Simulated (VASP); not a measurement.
# Fe3Rh (Fm-3m) in VASP: a series of runs, part 2 of 2

VASP 6.6.1. The steps go on from the part before.

**3. Single point, PBEsol, collinear spin, ferrimagnetic start**

INCAR

```
SYSTEM = Fe3Rh
PREC = Accurate ; ENCUT = 600
EDIFF = 1E-6 ; ISMEAR = -1
SIGMA = 0.15 ; LREAL = .False.
LASPH = .True. ; NELM = 200
ALGO = Normal ; ISIF = 2
LWAVE = .False. ; LCHARG = .True.
ISPIN = 2 ; MAGMOM = -2.52 3.03 2.69 0.23
LORBIT = 11 ; NUPDOWN = 3.1
LMAXMIX = 4 ; GGA = PS
LELF = .True. ; LVHAR = .True.
NBANDS = 32 ; GGA_COMPAT = .False.
```

KPOINTS

```
Automatic mesh
0
Gamma
  7 7 7
  0 0 0
```

POSCAR

```
Fe3Rh
1.0
    0.0000000000      2.9304000000      2.9304000000
    2.9304000000      0.0000000000      2.9304000000
    2.9304000000      2.9304000000      0.0000000000
Fe Rh
3 1
Direct
    0.7500000000      0.7500000000      0.7500000000
    0.2500000000      0.2500000000      0.2500000000
    0.0000000000      0.0000000000      0.0000000000
    0.5000000000      0.5000000000      0.5000000000
```

Potentials or basis: VASP PAW PBE potentials, release 64 (Fe, Rh_pv).

Started as:

```bash
$ cat potpaw_PBE.64/Fe/POTCAR potpaw_PBE.64/Rh_pv/POTCAR > POTCAR
$ mpirun -np 1 vasp_std > vasp.out
```

Wall time 2.5 min (1 thread of Intel Xeon 8259CL, shared host); peak memory 0.27 GiB.

Results (log left out):

```yaml
Free_energy: -34.3428 eV
Pressure: -9.3 GPa
Net_moment: 3.10 μB per cell
Site_moments: Fe -2.32, +2.74, +2.46; Rh +0.20 μB
Valence_electrons_inside_the_program's_atomic_spheres: Fe 7.13, 7.12, 7.09; Rh 13.86
```

Caveat: the cell stands under tension; the PAW data sets were made with another functional, which shifts forces and pressure a little; the total moment is fixed, so each spin has its own Fermi level and the state may be an excited one.

**4. Single point, PBEsol, collinear spin, ferromagnetic start**

INCAR

```
PREC = Accurate
ENCUT = 600
EDIFF = 1E-6
ISMEAR = -1
SIGMA = 0.15
LREAL = False
LASPH = True
NELM = 200
ALGO = Normal
ISIF = 2
LWAVE = False
LCHARG = False
ISPIN = 2
MAGMOM = 2.35 2.35 2.03 0.37
LORBIT = 11
NUPDOWN = 6.3
LMAXMIX = 4
GGA = PS
NBANDS = 32
GGA_COMPAT = False
```

KPOINTS

```
regular mesh
0
Gamma
  7 7 7
```

POSCAR is that of step 3.

Started as:

```bash
$ cat potpaw_PBE.64/Fe/POTCAR potpaw_PBE.64/Rh_pv/POTCAR > POTCAR
$ mpirun -np 1 vasp_std > vasp.out
```

It took 1.7 min on 1 thread of Intel Xeon 8259CL, shared host; peak memory 0.27 GiB.

Results (log left out):

```
Free energy                                           : -34.3949 eV
Pressure                                              : -16.0 GPa
Net moment                                            : 6.30 μB per cell
Site moments                                          : Fe +2.10, +1.83 (each value once); Rh +0.31 μB
Valence electrons inside the program's atomic spheres : Fe 7.13, 7.11 (each value once); Rh 13.81
```

Caveat: the cell stands under tension; the PAW data sets were made with another functional, which shifts forces and pressure a little; the total moment is fixed, so each spin has its own Fermi level and the state may be an excited one.

**5. Single point, PBEsol, collinear spin, ferromagnetic start**

INCAR

```
PREC = Accurate ; ENCUT = 600
EDIFF = 1E-6 ; ISMEAR = -1
SIGMA = 0.15 ; LREAL = False
LASPH = True ; NELM = 200
ALGO = Normal ; ISIF = 2
LWAVE = False ; LCHARG = True
ISPIN = 2 ; MAGMOM = 3.21 3.21 2.92 1.04
LORBIT = 11 ; NUPDOWN = 9.4
LMAXMIX = 4 ; GGA = PS
LELF = True ; LVHAR = True
NBANDS = 32 ; GGA_COMPAT = False
```

KPOINTS

```
Automatic mesh
0
Gamma
  7 7 7
```

POSCAR is that of step 4.

Started as:

```bash
$ cat potpaw_PBE.64/Fe/POTCAR potpaw_PBE.64/Rh_pv/POTCAR > POTCAR
$ mpirun -np 1 vasp_std > vasp.out
```

Wall time 2 min (1 thread of Intel Xeon 8259CL, shared host); peak memory 0.27 GiB.

The run converged. Its results:

| Item | Value |
| --- | --- |
| Free energy | -34.8293 eV |
| Pressure | -5.5 GPa |
| Net moment | 9.40 μB per cell |
| Site moments | Fe +2.88, +2.64 (each value once); Rh +0.94 μB |
| Valence electrons inside the program's atomic spheres | Fe 7.12; Rh 13.86 |

Caveat: the cell stands under tension; the PAW data sets were made with another functional, which shifts forces and pressure a little; the total moment is fixed, so each spin has its own Fermi level and the state may be an excited one.

**6. Single point, PBEsol, collinear spin, ferromagnetic start**

INCAR

```
PREC = Accurate
ENCUT = 600
EDIFF = 1E-6
ISMEAR = -1
SIGMA = 0.15
LREAL = F
LASPH = T
NELM = 200
ALGO = Normal
ISIF = 2
LWAVE = F
LCHARG = F
ISPIN = 2
MAGMOM = 3.8 3.8 3.75 1.72
LORBIT = 11
NUPDOWN = 12.6
LMAXMIX = 4
GGA = PS
NBANDS = 32
GGA_COMPAT = F
```

KPOINTS is that of step 5.

POSCAR is that of step 5.

Potentials or basis: VASP PAW PBE potentials, release 64 (Fe, Rh_pv).

Started as:

```bash
$ cat potpaw_PBE.64/Fe/POTCAR potpaw_PBE.64/Rh_pv/POTCAR > POTCAR
$ mpirun -np 1 vasp_std > vasp.out
```

Wall time 1.9 min (1 thread of Intel Xeon 8259CL, shared host); peak memory 0.27 GiB.

Results (log left out):

| Property | Result |
| --- | --- |
| Free energy | -31.8885 eV |
| Pressure | 18.0 GPa |
| Net moment | 12.60 μB per cell |
| Site moments | Fe +3.49, +3.46 (each value once); Rh +1.65 μB |
| Valence electrons inside the program's atomic spheres | Fe 7.09, 7.05 (each value once); Rh 13.89 |

Caveat: the cell stands under pressure; the PAW data sets were made with another functional, which shifts forces and pressure a little; the total moment is fixed, so each spin has its own Fermi level and the state may be an excited one.

**7. Overview**

```tsv
spin	fixed moment (μB)	pressure (GPa)	moment (μB)
collinear	0.0	-13.6	0.00
collinear, ferrimagnetic start	3.1	-9.3	3.10
collinear, ferromagnetic start	6.3	-16.0	6.30
collinear, ferromagnetic start	9.4	-5.5	9.40
collinear, ferromagnetic start	12.6	18.0	12.60
```

Alike in all rows: task single point; level PBEsol; potentials or basis VASP PAW PBE potentials, release 64 (Fe, Rh_pv); cell as given; k mesh 7 × 7 × 7; cutoff (eV) 600; smearing fermi-dirac 0.15 eV.

Caveats: the PAW data sets were made with another functional, which shifts forces and pressure a little; the cell stands under tension (at least some runs); the total moment is fixed, so each spin has its own Fermi level and the state may be an excited one (at least some runs); the total moment is fixed, so each spin has its own Fermi level (at least some runs); the cell stands under pressure (at least some runs).

Total energies depend on the potentials used, so only differences within one code and one set of settings carry meaning.
